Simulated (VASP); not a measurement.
# A VASP study of Sr3ZnIrO6 (LDA): structure first, properties next

Wanted: the relaxed cell of Sr3ZnIrO6 and its properties. The steps: relaxing cell and atoms (LDA), second relaxation, density, ELF and potential (LDA), band structure (LDA), total and projected DOS (LDA), field gradients at the nuclei (LDA) and total energy, forces and stress (LDA), changed input. The start is a computed cell from the Materials Project.

Main program and level: VASP 6.6.1; LDA, no spin polarisation; plane waves and PAW (Sr_sv, Zn, Ir, O).

This is a report of a sequence of runs, with most program output left out.

## (1) The starting structure

Before any relaxation, the start is as follows. The structure is trigonal, space group R-3c (No. 167). Conventional cell: a = 9.686 Å, b = 9.686 Å, c = 11.420 Å, α = 90.00°, β = 90.00°, γ = 120.00°. Nearest to Sr lie 8 O at 2.49 to 2.74 Å. Nearest to Zn lie 6 O at 2.23 Å. Nearest to Ir lie 6 O at 2.04 Å. O has 1 Ir at 2.04 Å and 1 Zn at 2.23 Å and 4 Sr at 2.49 to 2.74 Å nearest. Farther neighbours and most contacts between anions are not listed.

## (2) Relaxing cell and atoms (LDA)

Properties are meant for the cell that this level of theory prefers, so cell and atoms are relaxed first (ISIF = 3) until forces and stress are small; EDIFFG sets the threshold. LDA, the lowest rung, knows the local density alone.

The input, INCAR:

```
SYSTEM = Sr3ZnIrO6
PREC = Accurate
ENCUT = 520
EDIFF = 1E-06
NELM = 100
ISMEAR = 0
SIGMA = 0.05
LREAL = Auto
ALGO = Fast
GGA = CA
NBANDS = 109
LASPH = .TRUE.
LORBIT = 11
LWAVE = .FALSE.
LCHARG = .FALSE.
KPAR = 8
IBRION = 2
NSW = 60
ISIF = 3
EDIFFG = -0.01
```

The input, POSCAR:

```
Sr3ZnIrO6
1.0
    4.8429822607      2.7960971119      3.8065914238
   -4.8429822607      2.7960971119      3.8065914238
    0.0000000000     -5.5921942238      3.8065914238
Sr Zn Ir O
6 2 2 12
Direct
    0.6122950000      0.8877050000      0.2500000000
    0.2500000000      0.6122950000      0.8877050000
    0.8877050000      0.2500000000      0.6122950000
    0.3877050000      0.1122950000      0.7500000000
    0.7500000000      0.3877050000      0.1122950000
    0.1122950000      0.7500000000      0.3877050000
    0.7500000000      0.7500000000      0.7500000000
    0.2500000000      0.2500000000      0.2500000000
    0.5000000000      0.5000000000      0.5000000000
    0.0000000000      0.0000000000      0.0000000000
    0.2846770000      0.9595730000      0.0941550000
    0.0941550000      0.2846770000      0.9595730000
    0.9595730000      0.0941550000      0.2846770000
    0.5404270000      0.2153230000      0.4058450000
    0.4058450000      0.5404270000      0.2153230000
    0.2153230000      0.4058450000      0.5404270000
    0.7153230000      0.0404270000      0.9058450000
    0.9058450000      0.7153230000      0.0404270000
    0.0404270000      0.9058450000      0.7153230000
    0.4595730000      0.7846770000      0.5941550000
    0.7846770000      0.5941550000      0.4595730000
    0.5941550000      0.4595730000      0.7846770000
```

The input, KPOINTS:

```
Automatic mesh
0
Gamma
4 4 4
0 0 0
```

PAW data sets: Sr_sv, Zn, Ir and O (LDA family, release 64).

Launch:

```
$ mpirun -np 8 vasp_std
```

Wall time 15 min (8 MPI ranks of Intel Xeon 6975P-C (Granite Rapids), shared host); peak memory 4.1 GiB; 2 h of CPU time.

This run has no spin polarisation, although Ir can carry a moment. The k-mesh is coarse for a metal. The run keeps the 12 symmetry operations of its start, so it cannot find a distortion of lower symmetry.

The steps of the relaxation:

| step | energy less that of the first step (eV) | largest force (eV/Å) | pressure (GPa) | volume (Å³) |
| --- | --- | --- | --- | --- |
| 1 | 0.0000 | 0.4389 | -9.96 | 309.28 |
| 2 | 0.0388 | 1.4999 | 12.06 | 271.79 |
| 3 | -0.6813 | 0.4094 | -0.58 | 289.81 |
| 4 | -0.6814 | 0.4279 | -0.35 | 289.43 |
| 5 | -0.7403 | 0.0675 | 0.03 | 286.52 |
| 6 | -0.7415 | 0.0759 | 0.08 | 286.07 |
| 7 | -0.7413 | 0.0780 | 0.09 | 286.00 |
| 8 | -0.7431 | 0.0589 | -0.05 | 286.21 |
| 9 | -0.7437 | 0.0285 | -0.38 | 286.64 |
| 10 | -0.7439 | 0.0241 | -0.29 | 286.51 |
| 11 | -0.7447 | 0.0125 | -0.02 | 286.09 |
| 12 | -0.7447 | 0.0167 | 0.01 | 286.01 |
| 13 | -0.7449 | 0.0112 | 0.02 | 285.99 |
| 14 | -0.7451 | 0.0025 | 0.02 | 285.95 |

| conventional cell, symmetrised | before | after | change |
| --- | --- | --- | --- |
| a (Å) | 9.686 | 9.424 | -2.7 % |
| b (Å) | 9.686 | 9.424 | -2.7 % |
| c (Å) | 11.420 | 11.153 | -2.3 % |
| volume (Å³/atom) | 14.06 | 13.00 | -7.5 % |

The atoms that moved most (Å, as changes of fractional coordinates times the final cell):

| atom | dx | dy | dz | length |
| --- | --- | --- | --- | --- |
| O16 | 0.002 | -0.008 | -0.013 | 0.015 |
| O12 | 0.002 | 0.008 | 0.013 | 0.015 |
| O21 | -0.002 | 0.008 | 0.013 | 0.015 |
| O18 | -0.002 | -0.008 | -0.013 | 0.015 |
| O15 | -0.007 | 0.002 | -0.013 | 0.015 |
| O13 | -0.007 | -0.002 | 0.013 | 0.015 |
| O19 | 0.007 | 0.002 | -0.013 | 0.015 |
| O22 | 0.007 | -0.002 | 0.013 | 0.015 |

The relaxed structure:

```xyz
22
Lattice="4.7120 2.7205 3.7178 -4.7120 2.7205 3.7178 0.0000 -5.4410 3.7178" Properties=species:S:1:pos:R:3 pbc="T T T"
Sr   -1.2872    2.7205    6.5061
Sr   -1.7124   -2.4750    6.5061
Sr    2.9996   -0.2455    6.5061
Sr    1.2872   -2.7205    4.6472
Sr    1.7124    2.4750    4.6472
Sr   -2.9996    0.2455    4.6472
Zn    0.0000    0.0000    8.3649
Zn    0.0000    0.0000    2.7883
Ir    0.0000    0.0000    5.5766
Ir    0.0000    0.0000    0.0000
O    -3.1744    2.8673    4.9887
O    -0.8960   -4.1828    4.9887
O     4.0704    1.3155    4.9887
O     1.5376   -0.1469    4.3057
O    -0.6416    1.4050    4.3057
O    -0.8960   -1.2582    4.3057
O     3.1744   -2.8673    6.1646
O     0.8960    4.1828    6.1646
O    -4.0704   -1.3155    6.1646
O    -1.5376    0.1469    6.8476
O     0.8960    1.2582    6.8476
O     0.6416   -1.4050    6.8476
```

Numbers from this step:

```
electrons                       : 174
bands                           : 109
irreducible k-points            : 13
symmetry operations             : 12
free energy (TOTEN)             : -151.9064 eV
energy at zero smearing         : -151.8957 eV
Fermi energy                    : 3.976 eV
pressure                        : 0.02260 GPa
metallic                        : yes
SCF cycles over all ionic steps : 200
```

It ends with a largest force of 0.002 eV/Å and a pressure of 0.02 GPa.

## (3) Second relaxation

The basis stayed that of the start cell while the cell moved. A rerun from the cell reached resets it; the error of the finite cutoff stays.

INCAR is that of step 2.

The input, POSCAR:

```
Sr3ZnIrO6
1.0
    4.7120148564      2.7204830458      3.7177542619
   -4.7120148564      2.7204830458      3.7177542619
    0.0000000000     -5.4409660916      3.7177542619
Sr Zn Ir O
6 2 2 12
Direct
    0.6134119718      0.8865880282      0.2500000000
    0.2500000000      0.6134119718      0.8865880282
    0.8865880282      0.2500000000      0.6134119718
    0.3865880282      0.1134119718      0.7500000000
    0.7500000000      0.3865880282      0.1134119718
    0.1134119718      0.7500000000      0.3865880282
    0.7500000000      0.7500000000      0.7500000000
    0.2500000000      0.2500000000      0.2500000000
    0.5000000000      0.5000000000      0.5000000000
    0.0000000000      0.0000000000      0.0000000000
    0.2861062570      0.9597935290      0.0959580445
    0.0959580445      0.2861062570      0.9597935290
    0.9597935290      0.0959580445      0.2861062570
    0.5402064710      0.2138937430      0.4040419555
    0.4040419555      0.5402064710      0.2138937430
    0.2138937430      0.4040419555      0.5402064710
    0.7138937430      0.0402064710      0.9040419555
    0.9040419555      0.7138937430      0.0402064710
    0.0402064710      0.9040419555      0.7138937430
    0.4597935290      0.7861062570      0.5959580445
    0.7861062570      0.5959580445      0.4597935290
    0.5959580445      0.4597935290      0.7861062570
```

KPOINTS is that of step 2.

Launch:

```
$ mpirun -np 8 vasp_std
```

Elapsed: 2.6 min, on 8 MPI ranks; peak memory 3.7 GiB.

Little changed from the start: no atom moved by 0.005 Å and no cell edge by 0.1 %.

Numbers from this step:

| Item | Value |
| --- | --- |
| free energy (TOTEN) | -151.8835 eV |
| energy at zero smearing | -151.8728 eV |
| pressure | 0.04315 GPa |
| SCF cycles over all ionic steps | 35 |

It ends with a largest force of 0.002 eV/Å and a pressure of 0.04 GPa. The volume moved by under 0.01 %: the run met its threshold at the first step.

## (4) Density, ELF and potential (LDA)

The relaxed cell gets a fresh self-consistent run, on a basis set for its own volume, to fix the density and to check the remaining stress.

INCAR: that of step 3 with these lines changed.

```diff
@@ -14,7 +14,5 @@
 LWAVE = .FALSE.
-LCHARG = .FALSE.
-KPAR = 8
-IBRION = 2
-NSW = 60
-ISIF = 3
-EDIFFG = -0.01
+LCHARG = .TRUE.
+ISIF = 2
+LELF = .TRUE.
+LVHAR = .TRUE.
```

POSCAR is that of step 3.

KPOINTS is that of step 3.

Launch:

```
$ mpirun -np 8 vasp_std
```

The job ended after 3 min (8 MPI ranks; peak memory 1.6 GiB).

Numbers from this step:

```yaml
scf_cycles: 34
bands: 112
pressure: 0.06106 GPa
```

Valence electrons inside each PAW sphere by angular momentum. Sphere charges, by row:

| atom | s (e) | p (e) | d (e) | tot (e) |
| --- | --- | --- | --- | --- |
| Sr1 | 2.009 | 5.806 | 0.276 | 8.091 |
| Sr2 | 2.009 | 5.806 | 0.276 | 8.091 |
| Sr3 | 2.009 | 5.806 | 0.276 | 8.091 |
| Sr4 | 2.009 | 5.806 | 0.276 | 8.091 |
| Sr5 | 2.009 | 5.806 | 0.276 | 8.091 |
| Sr6 | 2.009 | 5.806 | 0.276 | 8.091 |
| Zn7 | 0.433 | 0.406 | 9.884 | 10.72 |
| Zn8 | 0.433 | 0.406 | 9.884 | 10.72 |
| Ir9 | 0.659 | 0.905 | 6.98 | 8.543 |
| Ir10 | 0.659 | 0.905 | 6.98 | 8.543 |
| O11 | 1.55 | 3.423 | 0 | 4.973 |
| O12 | 1.55 | 3.423 | 0 | 4.973 |
| O13 | 1.55 | 3.423 | 0 | 4.973 |
| O14 | 1.55 | 3.423 | 0 | 4.973 |
| O15 | 1.55 | 3.423 | 0 | 4.973 |
| O16 | 1.55 | 3.423 | 0 | 4.973 |
| O17 | 1.55 | 3.423 | 0 | 4.973 |
| O18 | 1.55 | 3.423 | 0 | 4.973 |
| O19 | 1.55 | 3.423 | 0 | 4.973 |
| O20 | 1.55 | 3.423 | 0 | 4.973 |
| O21 | 1.55 | 3.423 | 0 | 4.973 |
| O22 | 1.55 | 3.423 | 0 | 4.973 |

Electrostatic potential energy in the ac plane at fractional y = 0.096, with atoms of Sr and O within 0.2 Å of it. With pseudopotentials it is smooth inside the atoms' cores, unlike the true potential.

Ten even steps from '0' (-35 eV) to '9' (3 eV), each cell a mean:
```
036999989998326852
468988767897005875
889976445788437988
999874324689999999
999864223589999888
999875334689998778
899986556799987767
899998888999987777
999999999999998888
999999999999999999
999999999889999998
389999999989999940
079888999999999700
289888999998999820
789888999999999986
678999999999999986
247999999999999863
026899999999989841
```
Columns run along a (6.6 Å; values clipped at the 3rd and 97th percentile), rows up along c (6.6 Å). Atoms in or near the plane, at fractional coordinates: Sr at (0.39, 0.75), O at (0.96, 0.29).

ELF in the ac plane at fractional y = 0.096, with atoms of Sr and O within 0.2 Å of it. It is the smooth field of the valence electrons, not physical close to the nuclei.

Values, 10 rows by 16 columns, each cell a mean:
```
0.20 0.25 0.24 0.10 0.09 0.20 0.28 0.21 0.11 0.50 0.82 0.79 0.77 0.54 0.29 0.33
0.25 0.19 0.12 0.12 0.53 0.76 0.76 0.76 0.43 0.26 0.71 0.82 0.77 0.44 0.18 0.26
0.11 0.14 0.07 0.24 0.77 0.72 0.60 0.76 0.70 0.17 0.23 0.37 0.23 0.12 0.12 0.09
0.09 0.09 0.06 0.11 0.52 0.75 0.75 0.66 0.36 0.07 0.03 0.04 0.19 0.47 0.51 0.29
0.06 0.04 0.03 0.03 0.05 0.11 0.14 0.19 0.31 0.38 0.25 0.07 0.13 0.34 0.36 0.20
0.44 0.31 0.13 0.09 0.09 0.11 0.29 0.60 0.74 0.70 0.48 0.14 0.05 0.16 0.33 0.44
0.78 0.69 0.24 0.13 0.14 0.13 0.20 0.41 0.50 0.40 0.21 0.07 0.14 0.63 0.81 0.67
0.73 0.53 0.15 0.13 0.16 0.17 0.12 0.08 0.09 0.08 0.06 0.04 0.14 0.59 0.77 0.62
0.36 0.27 0.15 0.22 0.42 0.49 0.36 0.12 0.03 0.04 0.05 0.07 0.08 0.19 0.37 0.42
0.14 0.27 0.22 0.20 0.38 0.47 0.32 0.11 0.06 0.28 0.54 0.60 0.45 0.26 0.36 0.29
```
Columns run along a (6.6 Å), rows up along c (6.6 Å). Atoms in or near the plane, at fractional coordinates: Sr at (0.39, 0.75), O at (0.96, 0.29).

Valence density in the ac plane at fractional y = 0.096, with atoms of Sr and O within 0.2 Å of it. It is the smooth field of the valence electrons, not physical close to the nuclei.

Ten steps, logarithmic in the rise over the least value, from '_' (0.0 e/Å³) to '@' (7.5 e/Å³), each cell a mean:
```
++++==--::::::......::++####**==++**
++==--::::--====--::--++%%%%**====++
----::::--++**##**==--++####++------
::::....==**##%%##++----====--::::::
::....::==##%%%%##++--..::::::::::::
::......--**####**++::____..::------
::..____::==++++==::..____..::====--
..________..::::::....____..::------
..____________..::::::::..__..::::::
::..__________..--====--..__....::::
==--....____..::--++++--::....--==++
##++::........::--====--....::==##%%
@@**--::::::::..::::--::....::++%%@@
##++--::----::..............::++##@@
++==::--------::..____..____..--++**
====------==--::..______......::====
++++==----==--::______..::::::--==++
**++==--::--::..____..--==++====++**
```
Columns run along a (6.6 Å), rows up along c (6.6 Å). Atoms in or near the plane, at fractional coordinates: Sr at (0.39, 0.75), O at (0.96, 0.29).

In this run the pressure is 0.06 GPa, small enough to go on.

## (5) Band structure (LDA)

The mesh alone shows little of the dispersion and can miss band extrema, so KPOINTS_OPT adds a path through the symmetry points after the self-consistent cycle.

The input, INCAR:

```
SYSTEM = Sr3ZnIrO6
PREC = Accurate
ENCUT = 520
EDIFF = 1E-06
NELM = 100
ISMEAR = 0
SIGMA = 0.05
LREAL = Auto
ALGO = Fast
GGA = CA
NBANDS = 135
LASPH = .TRUE.
LORBIT = 11
LWAVE = .FALSE.
LCHARG = .FALSE.
KPAR = 8
```

POSCAR is that of step 4.

KPOINTS is that of step 4.

The input, KPOINTS_OPT:

```
Line mode
12
Line-mode
Reciprocal
  0.00000000   0.00000000   0.00000000 GAMMA
  0.48896145  -0.51103855   0.48896145 P

  0.48896145  -0.51103855   0.48896145 P
  0.50000000  -0.50000000   0.50000000 Z

  0.50000000  -0.50000000   0.50000000 Z
  0.47792290   0.47792290   0.47792290 Q

  0.47792290   0.47792290   0.47792290 Q
  0.00000000   0.00000000   0.00000000 GAMMA

  0.00000000   0.00000000   0.00000000 GAMMA
  0.50000000  -0.50000000   0.00000000 F

  0.50000000  -0.50000000   0.00000000 F
  0.51103855  -0.48896145  -0.48896145 P1

  0.51103855  -0.48896145  -0.48896145 P1
  0.52207710  -0.47792290  -0.47792290 Q1

  0.52207710  -0.47792290  -0.47792290 Q1
  0.50000000   0.00000000   0.00000000 L

  0.50000000   0.00000000   0.00000000 L
  0.50000000  -0.50000000   0.50000000 Z
```

Launch:

```
$ mpirun -np 8 vasp_std
```

It took 11 min on 8 MPI ranks; peak memory 6.3 GiB; 86 min of CPU time.

Spin-orbit coupling is off here; with elements this heavy it splits and shifts levels by tenths of an eV or more.

Numbers from this step:

```yaml
scf_cycles: 27
bands: 135
pressure: 0.04244 GPa
```

Electronic bands along the path, in eV, zero at the Fermi level; # counts the bands kept:

| point | #48 | #49 | #50 | #51 | #52 | #53 | #54 | #55 |
| --- | --- | --- | --- | --- | --- | --- | --- | --- |
| Γ | -0.76 | -0.76 | 0.02 | 0.02 | 0.17 | 2.26 | 3.33 | 3.33 |
| 0.45 of the way | -0.55 | -0.34 | -0.15 | 0.02 | 0.08 | 3.03 | 3.36 | 3.41 |
| P | -0.34 | -0.10 | -0.10 | -0.07 | -0.07 | 3.47 | 3.47 | 3.50 |
| 0.55 of the way | -0.36 | -0.09 | -0.09 | -0.08 | -0.08 | 3.48 | 3.48 | 3.49 |
| Z | -0.38 | -0.08 | -0.08 | -0.08 | -0.08 | 3.48 | 3.48 | 3.48 |
| 0.45 of the way | -0.61 | -0.23 | -0.11 | -0.03 | 0.20 | 3.31 | 3.34 | 3.58 |
| Q | -0.29 | -0.12 | -0.12 | -0.05 | -0.05 | 3.45 | 3.45 | 3.52 |
| 0.45 of the way | -0.39 | -0.39 | -0.14 | -0.04 | -0.04 | 3.35 | 3.35 | 3.47 |
| Γ | -0.76 | -0.76 | 0.02 | 0.02 | 0.17 | 2.26 | 3.33 | 3.33 |
| 0.55 of the way | -0.65 | -0.39 | -0.03 | -0.02 | 0.15 | 3.00 | 3.36 | 3.38 |
| F | -0.62 | -0.23 | -0.11 | -0.03 | 0.21 | 3.30 | 3.34 | 3.58 |
| 0.55 of the way | -0.39 | -0.18 | -0.12 | -0.05 | 0.10 | 3.33 | 3.44 | 3.54 |
| P1 | -0.34 | -0.10 | -0.10 | -0.07 | -0.07 | 3.47 | 3.47 | 3.50 |
| 0.45 of the way | -0.32 | -0.11 | -0.11 | -0.06 | -0.06 | 3.46 | 3.46 | 3.51 |
| Q1 | -0.29 | -0.12 | -0.12 | -0.05 | -0.05 | 3.45 | 3.45 | 3.52 |
| 0.45 of the way | -0.51 | -0.27 | -0.08 | 0.06 | 0.06 | 3.31 | 3.37 | 3.52 |
| L | -0.39 | -0.28 | -0.28 | -0.11 | -0.11 | 3.14 | 3.14 | 3.34 |
| 0.55 of the way | -0.41 | -0.26 | -0.26 | -0.02 | -0.02 | 3.33 | 3.33 | 3.52 |
| Z | -0.38 | -0.08 | -0.08 | -0.08 | -0.08 | 3.48 | 3.48 | 3.48 |

Of the projections kept (Sr, Zn, Ir, O), the largest for each band there; the rest of the weight can lie on other orbitals:

| point | #48 | #49 | #50 | #51 | #52 | #53 | #54 | #55 |
| --- | --- | --- | --- | --- | --- | --- | --- | --- |
| Γ | Ir 0.68 | Ir 0.68 | Ir 0.58 | Ir 0.58 | Ir 0.62 | O 0.42 | Ir 0.60 | Ir 0.60 |
| P | Ir 0.67 | Ir 0.61 | Ir 0.61 | Ir 0.61 | Ir 0.61 | Ir 0.50 | Ir 0.50 | Ir 0.50 |
| Z | Ir 0.67 | Ir 0.61 | Ir 0.61 | Ir 0.61 | Ir 0.61 | Ir 0.50 | Ir 0.50 | Ir 0.50 |
| Q | Ir 0.67 | Ir 0.61 | Ir 0.61 | Ir 0.61 | Ir 0.61 | Ir 0.50 | Ir 0.50 | Ir 0.50 |
| Γ | Ir 0.68 | Ir 0.68 | Ir 0.58 | Ir 0.58 | Ir 0.62 | O 0.42 | Ir 0.60 | Ir 0.60 |
| F | Ir 0.69 | Ir 0.65 | Ir 0.63 | Ir 0.62 | Ir 0.57 | Ir 0.54 | Ir 0.59 | Ir 0.56 |

There is no gap at this level.

## (6) Total and projected DOS (LDA)

A density of states needs more k-points than a total energy; ISMEAR = -5 takes tetrahedra, and LORBIT projects the states on the PAW spheres. The mesh is finer than in the run before.

INCAR: that of step 5 with these lines changed.

```diff
@@ -5,3 +5,3 @@
 NELM = 100
-ISMEAR = 0
+ISMEAR = -5
 SIGMA = 0.05
@@ -16 +16,2 @@
 KPAR = 8
+NEDOS = 2001
```

POSCAR is that of step 5.

The input, KPOINTS:

```
Automatic mesh
0
Gamma
5 5 5
0 0 0
```

Launch:

```
$ mpirun -np 8 vasp_std
```

Elapsed: 4.1 min, on 8 MPI ranks; peak memory 4.7 GiB.

The DOS at the Fermi level is high for the number of transition-metal atoms. It is one value on this mesh and may be a narrow spike; if it stands, a magnetic instability is possible, which a run without spin can't show. With tetrahedra the forces and stress of a metal are not exact derivatives of the energy.

Numbers from this step:

```yaml
irreducible_k_points: 19
free_energy_toten: -151.8739 eV
fermi_energy: 3.969 eV
pressure: 0.04064 GPa
dos_at_the_fermi_level: 17.31 states/eV/cell
```

(Part 1 of 2 ends here.)

[Lines on the potential files, build, host, timing and source positions are cut from VASP's logs without a mark.]

[Logs are printed without paths, hosts, clocks, repeated set-up lines and the standing remarks that a program may print on its own settings, such as how far it seeks lower states.]

[Hosts, paths, dates, database ids (printed as entryN), source tags and the programs' standing remarks are cut or masked in the printed files.]

[A measured line is paired with the nearest computed mode of its activity, which favours agreement.]

[In band tables of VASP the shares of atoms and orbitals are scaled to a sum of 1 inside the atoms' spheres.]
